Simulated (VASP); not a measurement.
# PtSe2 with r2SCAN: from relaxation to properties, part 3 of 5

What structure and properties does r2SCAN give PtSe2, and how near are they to the measured ones? The start is a cell from a database of measured crystal structures.

VASP 6.6.1, plane waves and PAW; the level of theory is named at each step.

So far, gap on the k-mesh (eV): step 2 (relaxing cell and atoms (r2SCAN)) 0.603; step 3 (second relaxation) 0.768; step 4 (single point with fields (r2SCAN)) 0.768. The relaxed cell has a = 3.722, c = 5.740 Å (conventional setting).

## 5. Band structure (r2SCAN)

Level of this step: r2SCAN; plane waves and PAW (Pt, Se) (VASP).

The mesh alone shows little of the dispersion and can miss band extrema, so KPOINTS_OPT adds a path through the symmetry points after the self-consistent cycle.

Contents of INCAR:

```
SYSTEM = PtSe2
PREC = Accurate
ENCUT = 400
EDIFF = 1E-06
NELM = 100
ISMEAR = 0
SIGMA = 0.05
LREAL = .FALSE.
ALGO = Normal
METAGGA = R2SCAN
LASPH = .TRUE.
NBANDS = 24
LORBIT = 11
LWAVE = .FALSE.
LCHARG = .FALSE.
KPAR = 2
```

Contents of POSCAR:

```
PtSe2
1.0
    3.7220097560      0.0000000000      0.0000000000
   -1.8610048780      3.2233550018      0.0000000000
    0.0000000000      0.0000000000      5.7396978028
Pt Se
1 2
Direct
    0.0000000000      0.0000000000      0.0000000000
    0.3333333333      0.6666666667      0.2279998373
    0.6666666667      0.3333333333      0.7720001627
```

Contents of KPOINTS:

```
Automatic mesh
0
Gamma
6 6 4
0 0 0
```

Contents of KPOINTS_OPT:

```
Line mode
16
Line-mode
Reciprocal
  0.00000000   0.00000000   0.00000000 GAMMA
  0.50000000   0.00000000   0.00000000 M

  0.50000000   0.00000000   0.00000000 M
  0.33333333   0.33333333   0.00000000 K

  0.33333333   0.33333333   0.00000000 K
  0.00000000   0.00000000   0.00000000 GAMMA

  0.00000000   0.00000000   0.00000000 GAMMA
  0.00000000   0.00000000   0.50000000 A

  0.00000000   0.00000000   0.50000000 A
  0.50000000   0.00000000   0.50000000 L

  0.50000000   0.00000000   0.50000000 L
  0.33333333   0.33333333   0.50000000 H

  0.33333333   0.33333333   0.50000000 H
  0.00000000   0.00000000   0.50000000 A

  0.50000000   0.00000000   0.50000000 L
  0.50000000   0.00000000   0.00000000 M

  0.33333333   0.33333333   0.00000000 K
  0.33333333   0.33333333   0.50000000 H
```

PAW data sets: Pt and Se (PBE family, release 64).

Command:

```sh
> mpirun -np 2 vasp_std
```

Output:

```text
[... set-up lines as in an earlier step ...]
 entering main loop
       N       E                     dE             d eps       ncg     rms          rms(c)
DAV:   1     0.162126899420E+02    0.16213E+02   -0.84474E+03  1200   0.657E+02
DAV:   2    -0.835928560464E+02   -0.99806E+02   -0.94811E+02  1416   0.157E+02
DAV:   3    -0.876131948672E+02   -0.40203E+01   -0.40016E+01  1480   0.304E+01
DAV:   4    -0.876404985059E+02   -0.27304E-01   -0.27302E-01  1304   0.276E+00
DAV:   5    -0.876409469606E+02   -0.44845E-03   -0.44845E-03  1488   0.359E-01    0.129E+01
DAV:   6    -0.818235124029E+02    0.58174E+01   -0.56028E+00  1264   0.191E+01    0.868E+00
DAV:   7    -0.814715738777E+02    0.35194E+00   -0.89289E-01  1192   0.802E+00    0.426E+00
DAV:   8    -0.815004332035E+02   -0.28859E-01   -0.70358E-02  1392   0.157E+00    0.103E+00
DAV:   9    -0.814942330784E+02    0.62001E-02   -0.18099E-02  1264   0.123E+00    0.180E-01
DAV:  10    -0.814948234176E+02   -0.59034E-03   -0.25591E-03  1400   0.285E-01    0.826E-02
DAV:  11    -0.814948425975E+02   -0.19180E-04   -0.10578E-04  1368   0.699E-02    0.358E-02
DAV:  12    -0.814948353657E+02    0.72318E-05   -0.99493E-06  1440   0.168E-02    0.390E-03
DAV:  13    -0.814948352070E+02    0.15870E-06   -0.23799E-07   952   0.280E-03
   1 F= -.81494835E+02 E0= -.81494835E+02  d E =-.297655E-11
 Start KPOINTS_OPT (optional k-point list driver)
k-point batch [1-24\144]
       N       E                     dE             ncg
DAV:   1     0.202432934735E+04   -0.84204E+04     1168
DAV:   2    -0.482624872224E+03   -0.25070E+04     1392
DAV:   3    -0.577404537340E+03   -0.94780E+02     1488
DAV:   4    -0.578223332106E+03   -0.81879E+00     1312
DAV:   5    -0.578240465976E+03   -0.17134E-01     1496
DAV:   6    -0.578240950924E+03   -0.48495E-03     1352
DAV:   7    -0.578240965203E+03   -0.14279E-04     1472
DAV:   8    -0.578240965570E+03   -0.36701E-06      920
[...]
k-point batch [121-144\144]
       N       E                     dE             ncg
DAV:   1     0.186409999004E+04   -0.14189E+05     1160
DAV:   2    -0.576610709283E+03   -0.24407E+04     1432
DAV:   3    -0.662698383211E+03   -0.86088E+02     1424
DAV:   4    -0.663429841260E+03   -0.73146E+00     1392
DAV:   5    -0.663445582127E+03   -0.15741E-01     1488
DAV:   6    -0.663446039332E+03   -0.45720E-03     1360
DAV:   7    -0.663446053590E+03   -0.14258E-04     1464
DAV:   8    -0.663446053960E+03   -0.37026E-06     1024
```

Run time: 1.9 min. Hardware: 2 MPI ranks of AMD EPYC 9R45, shared host; peak memory 0.34 GiB.

Parts of OUTCAR (step 5):

```text
   k-points           NKPTS =     24   k-points in BZ     NKDIM =     24   number of bands    NBANDS=     24

   NELECT =      22.0000    total number of electrons

 E-fermi :   4.7093

 k-point     1 :       0.0000    0.0000    0.0000
  band No.  band energies     occupation
    ...
      7       0.8076      2.00000
      8       2.2331      2.00000
      9       3.8215      2.00000
     10       3.8215      2.00000
     11       4.4972      2.00000
     12       6.7838      0.00000
     13       6.7838      0.00000
     14       9.2778      0.00000
     15       9.6069      0.00000
     16      12.7714      0.00000
    ...

  Total        0.0052546      0.0052546      0.0143645      0.0000000      0.0000000      0.0000000
  in kB        0.1222586      0.1222586      0.3342147      0.0000000      0.0000000      0.0000000
  external PRESSURE =       0.1929106 kB  Pullay stress =       0.0000000 kB

 POSITION                                       TOTAL-FORCE (eV/Angst)
 -----------------------------------------------------------------------------------
      0.00000      0.00000      0.00000        -0.000000      0.000000      0.000000
     -0.00000      2.14890      1.30865         0.000000      0.000000      0.001933
      1.86100      1.07445      4.43105        -0.000000      0.000000     -0.001933
 -----------------------------------------------------------------------------------
    total drift:                                0.000000      0.000000     -0.000000

  FREE ENERGIE OF THE ION-ELECTRON SYSTEM (eV)
  ---------------------------------------------------
  free  energy   TOTEN  =       -81.4948352070 eV

  energy  without entropy=      -81.4948352070  energy(sigma->0) =      -81.49483521

[... 8 parts as in an earlier step ...]

[... 8 further parts left out ...]
```

Spin-orbit coupling is off here; with elements this heavy it splits and shifts levels by tenths of an eV or more.

Numbers from this step:

* bands: 24
* Fermi energy: 4.709 eV
* pressure: 0.01929 GPa
* least gap on mesh and path: 0.6479 eV
* least direct gap on mesh and path: 1.332 eV
* valence top at k: 0.04444, 0.04444, 0
* conduction bottom at k: 0.2889, 0.2889, 0

The electronic bands at the labelled points (eV, zero at the valence-band top; v1 is the highest filled band, c1 the lowest empty one):

| point | v4 | v3 | v2 | v1 | c1 | c2 | c3 | c4 |
| --- | --- | --- | --- | --- | --- | --- | --- | --- |
| Γ | -2.29 | -0.70 | -0.70 | -0.02 | 2.26 | 2.26 | 4.76 | 5.09 |
| 0.53 of the way | -3.11 | -1.72 | -1.30 | -1.00 | 1.42 | 2.15 | 5.40 | 7.18 |
| M | -3.09 | -2.83 | -2.76 | -2.67 | 1.46 | 2.44 | 4.96 | 6.35 |
| 0.53 of the way | -3.23 | -3.05 | -2.23 | -1.50 | 1.19 | 1.27 | 5.09 | 7.68 |
| K | -3.41 | -2.77 | -1.59 | -1.59 | 0.75 | 0.75 | 4.92 | 8.60 |
| 0.47 of the way | -3.14 | -2.01 | -1.88 | -0.40 | 1.04 | 1.83 | 5.84 | 7.84 |
| Γ | -2.29 | -0.70 | -0.70 | -0.02 | 2.26 | 2.26 | 4.76 | 5.09 |
| 0.47 of the way | -2.28 | -0.76 | -0.76 | -0.74 | 2.40 | 2.40 | 5.19 | 5.64 |
| A | -2.28 | -1.60 | -0.84 | -0.84 | 2.56 | 2.56 | 5.51 | 6.60 |
| 0.53 of the way | -3.03 | -1.42 | -1.16 | -1.03 | 0.86 | 1.85 | 5.17 | 6.95 |
| L | -3.19 | -2.85 | -2.51 | -1.55 | 1.88 | 2.02 | 4.55 | 5.65 |
| 0.47 of the way | -3.22 | -3.18 | -1.99 | -1.77 | 1.61 | 2.13 | 5.31 | 6.48 |
| H | -3.39 | -3.36 | -1.99 | -1.99 | 1.87 | 1.87 | 6.71 | 7.63 |
| 0.53 of the way | -3.04 | -1.31 | -1.26 | -0.99 | 0.88 | 1.54 | 6.04 | 7.31 |
| A | -2.28 | -1.60 | -0.84 | -0.84 | 2.56 | 2.56 | 5.51 | 6.60 |
| jump to L | -3.19 | -2.85 | -2.51 | -1.55 | 1.88 | 2.02 | 4.55 | 5.65 |
| 0.53 of the way | -3.17 | -2.86 | -2.65 | -2.13 | 1.81 | 2.18 | 4.45 | 6.13 |
| M | -3.09 | -2.83 | -2.76 | -2.67 | 1.46 | 2.44 | 4.96 | 6.35 |
| jump to K | -3.41 | -2.77 | -1.59 | -1.59 | 0.75 | 0.75 | 4.92 | 8.60 |
| 0.47 of the way | -3.41 | -3.02 | -1.79 | -1.79 | 1.24 | 1.24 | 5.58 | 8.51 |
| H | -3.39 | -3.36 | -1.99 | -1.99 | 1.87 | 1.87 | 6.71 | 7.63 |

Of the projections kept (Pt, Se), the largest for each band there; the rest of the weight can lie on other orbitals:

| point | v4 | v3 | v2 | v1 | c1 | c2 | c3 | c4 |
| --- | --- | --- | --- | --- | --- | --- | --- | --- |
| Γ | Pt 0.85 | Se 0.90 | Se 0.90 | Se 0.99 | Se 0.59 | Se 0.59 | Se 0.56 | Se 0.54 |
| M | Pt 0.95 | Se 0.88 | Se 0.80 | Pt 0.81 | Pt 0.56 | Se 0.59 | Pt 0.56 | Se 0.54 |
| K | Pt 0.98 | Se 0.78 | Pt 0.65 | Pt 0.65 | Pt 0.58 | Pt 0.58 | Pt 0.60 | Se 0.71 |
| Γ | Pt 0.85 | Se 0.90 | Se 0.90 | Se 0.99 | Se 0.59 | Se 0.59 | Se 0.56 | Se 0.54 |
| A | Se 0.98 | Pt 0.68 | Se 0.90 | Se 0.90 | Se 0.59 | Se 0.59 | Pt 0.51 | Se 0.55 |
| L | Pt 1.00 | Pt 0.91 | Se 0.79 | Se 0.88 | Se 0.56 | Pt 0.51 | Pt 0.54 | Se 0.76 |

The path lowers the gap by 0.12 eV against the mesh alone, so a band edge lies off the mesh.

## 6. Density of states (r2SCAN)

Here the states are counted by energy and projected on the atoms. The mesh is finer than in the run before.

INCAR, as its differences from that of step 5:

```diff
@@ -5,3 +5,3 @@
 NELM = 100
-ISMEAR = 0
+ISMEAR = -5
 SIGMA = 0.05
@@ -16 +16,2 @@
 KPAR = 2
+NEDOS = 2001
```

POSCAR is that of step 5.

Contents of KPOINTS:

```
Automatic mesh
0
Gamma
9 9 5
0 0 0
```

Command:

```sh
> mpirun -np 2 vasp_std
```

Output:

```text
[... set-up lines as in an earlier step ...]
 entering main loop
       N       E                     dE             d eps       ncg     rms          rms(c)
DAV:   1     0.184871356779E+02    0.18487E+02   -0.83161E+03  2456   0.655E+02
DAV:   2    -0.836426381496E+02   -0.10213E+03   -0.97444E+02  2936   0.158E+02
DAV:   3    -0.876159049785E+02   -0.39733E+01   -0.39530E+01  3032   0.303E+01
DAV:   4    -0.876426331243E+02   -0.26728E-01   -0.26726E-01  2752   0.275E+00
DAV:   5    -0.876430732740E+02   -0.44015E-03   -0.44015E-03  3088   0.358E-01    0.129E+01
DAV:   6    -0.818218956753E+02    0.58212E+01   -0.55279E+00  2592   0.193E+01    0.866E+00
DAV:   7    -0.814723109150E+02    0.34958E+00   -0.88288E-01  2528   0.814E+00    0.426E+00
DAV:   8    -0.815014643316E+02   -0.29153E-01   -0.72863E-02  2848   0.161E+00    0.103E+00
DAV:   9    -0.814950542282E+02    0.64101E-02   -0.18389E-02  2768   0.126E+00    0.182E-01
DAV:  10    -0.814956591251E+02   -0.60490E-03   -0.26797E-03  2912   0.291E-01    0.847E-02
DAV:  11    -0.814956779522E+02   -0.18827E-04   -0.10945E-04  2888   0.724E-02    0.367E-02
DAV:  12    -0.814956704643E+02    0.74879E-05   -0.10561E-05  2992   0.171E-02    0.386E-03
DAV:  13    -0.814956703045E+02    0.15974E-06   -0.22591E-07  2088   0.277E-03
   1 F= -.81495670E+02 E0= -.81495670E+02  d E =0.000000E+00
```

Run time: 63 s. Hardware: 2 MPI ranks; peak memory 0.36 GiB.

From OUTCAR (step 6):

```text
   k-points           NKPTS =     50   k-points in BZ     NKDIM =     50   number of bands    NBANDS=     24

   NELECT =      22.0000    total number of electrons

 E-fermi :   4.5138

 k-point     1 :       0.0000    0.0000    0.0000
  band No.  band energies     occupation
    ...
      7       0.8062      2.00000
      8       2.2318      2.00000
      9       3.8215      2.00000
     10       3.8215      2.00000
     11       4.4971      2.00000
     12       6.7834      0.00000
     13       6.7834      0.00000
     14       9.2776      0.00000
     15       9.6066      0.00000
     16      12.7712      0.00000
    ...

  Total       -0.0143774     -0.0143774      0.0338168      0.0000000      0.0000000      0.0000000
  in kB       -0.3345158     -0.3345158      0.7868081      0.0000000      0.0000000      0.0000000
  external PRESSURE =       0.0392588 kB  Pullay stress =       0.0000000 kB

 POSITION                                       TOTAL-FORCE (eV/Angst)
 -----------------------------------------------------------------------------------
      0.00000      0.00000      0.00000        -0.000000      0.000000      0.000000
     -0.00000      2.14890      1.30865         0.000000     -0.000000      0.001887
      1.86100      1.07445      4.43105        -0.000000      0.000000     -0.001887
 -----------------------------------------------------------------------------------
    total drift:                                0.000000      0.000000     -0.000000

  FREE ENERGIE OF THE ION-ELECTRON SYSTEM (eV)
  ---------------------------------------------------
  free  energy   TOTEN  =       -81.4956703045 eV

  energy  without entropy=      -81.4956703045  energy(sigma->0) =      -81.49567030

[... 6 parts as in an earlier step ...]

[... 10 further parts left out ...]
```

This step gave:

```yaml
irreducible_k_points: 50
free_energy_toten: -81.4957 eV
fermi_energy: 4.514 eV
pressure: 0.003926 GPa
valence_top_at_k: 0.1111, 0, 0
conduction_bottom_at_k: 0, 0.2222, 0.4
least_direct_gap_at_k: 0, 0.2222, 0.2
gap_on_the_k_mesh: 0.6971 eV
least_direct_gap_on_the_k_mesh: 0.9163 eV
```

The density of states has structure finer than the step of the table below, so its rows give means over 1 eV, whole bins alone (the curve runs from -12.0 to 8.62 eV). Peaks (eV: height): total -5.7: 7.89, -4.4: 5.43, -3.1: 9.88, 1.8: 5.46; Pt d -6.1: 2.01, -5.8: 3.95, -4.3: 2.57, -3.1: 6.77; Se p -5.7: 1.84, -4.4: 1.23, -1.6: 1.44, 1.8: 2.14; Pt p -2.1: 0.233, -1.6: 0.251, 7.1: 0.223, 8.3: 0.43; Se s -5.3: 0.133, -4.4: 0.118, -3.0: 0.133, 7.1: 0.141.

States under -12.0 eV and over 8.6 eV are left out. Density of states against energy, zero at the valence-band top; means over each step; values in states/eV/cell:

| energy (eV) | total | Pt d | Se p | Pt p | Se s | Pt s | Se d |
| --- | --- | --- | --- | --- | --- | --- | --- |
| -8 | 0 | 0 | 0 | 0 | 0 | 0 | 0 |
| -7 | 0.604 | 0.121 | 0.160 | 0.00312 | 0.00970 | 0.107 | 0.00393 |
| -6 | 3.74 | 1.68 | 0.884 | 0.0560 | 0.0422 | 0.153 | 0.0298 |
| -5 | 2.62 | 1.11 | 0.608 | 0.0682 | 0.0529 | 0.103 | 0.0196 |
| -4 | 2.95 | 1.72 | 0.498 | 0.0722 | 0.0436 | 0.0335 | 0.0227 |
| -3 | 2.93 | 1.78 | 0.410 | 0.0707 | 0.0415 | 0.132 | 0.0203 |
| -2 | 2.76 | 0.880 | 0.927 | 0.181 | 0.0267 | 0.0175 | 0.0114 |
| -1 | 2.03 | 0.448 | 0.887 | 0.138 | 0.0156 | 0.00517 | 0.00762 |
| 0 | 0.322 | 0.0403 | 0.175 | 0.0146 | 0.00275 | 0.00134 | 6.2e-4 |
| 1 | 1.49 | 0.520 | 0.452 | 0.0122 | 0.0469 | 0.00452 | 0.0243 |
| 2 | 2.50 | 0.808 | 0.969 | 0.0116 | 0.0344 | 0.00497 | 0.0357 |
| 3 | 0.00198 | 5.9e-4 | 8.3e-4 | 3.7e-6 | 0 | 0 | 2.2e-5 |
| 4 | 0.00486 | 2.2e-4 | 5.6e-4 | 6.8e-5 | 1.9e-4 | 0.00118 | 4.3e-4 |
| 5 | 1.06 | 0.0450 | 0.152 | 0.0286 | 0.0285 | 0.257 | 0.0967 |
| 6 | 1.23 | 0.0328 | 0.172 | 0.0788 | 0.0610 | 0.224 | 0.108 |
| 7 | 1.34 | 0.0396 | 0.120 | 0.128 | 0.0824 | 0.0460 | 0.128 |
| 8 | 2.20 | 0.0800 | 0.159 | 0.250 | 0.0546 | 0.0219 | 0.291 |

The gap on this mesh is 0.70 eV, over the 0.65 eV of the band run, since this mesh misses a band edge. In the top eV of the valence band the largest shares in the PAW spheres are Se p 51 %, Pt d 16 % and Pt p 6 %; in the lowest eV of the conduction band, Pt d 34 % and Se p 32 %. The rest lies in smaller channels or between the spheres.

(Continued in part 4 of 5.)

[Lines on the potential files, build, host, timing and source positions are cut from VASP's logs without a mark.]

[Logs are printed without paths, hosts, clocks, repeated set-up lines and the standing remarks that a program may print on its own settings, such as how far it seeks lower states.]

[Hosts, paths, dates, database ids (printed as entryN), source tags and the programs' standing remarks are cut or masked in the printed files.]

[A measured line is paired with the nearest computed mode of its activity, which favours agreement.]

[In band tables of VASP the shares of atoms and orbitals are scaled to a sum of 1 inside the atoms' spheres.]
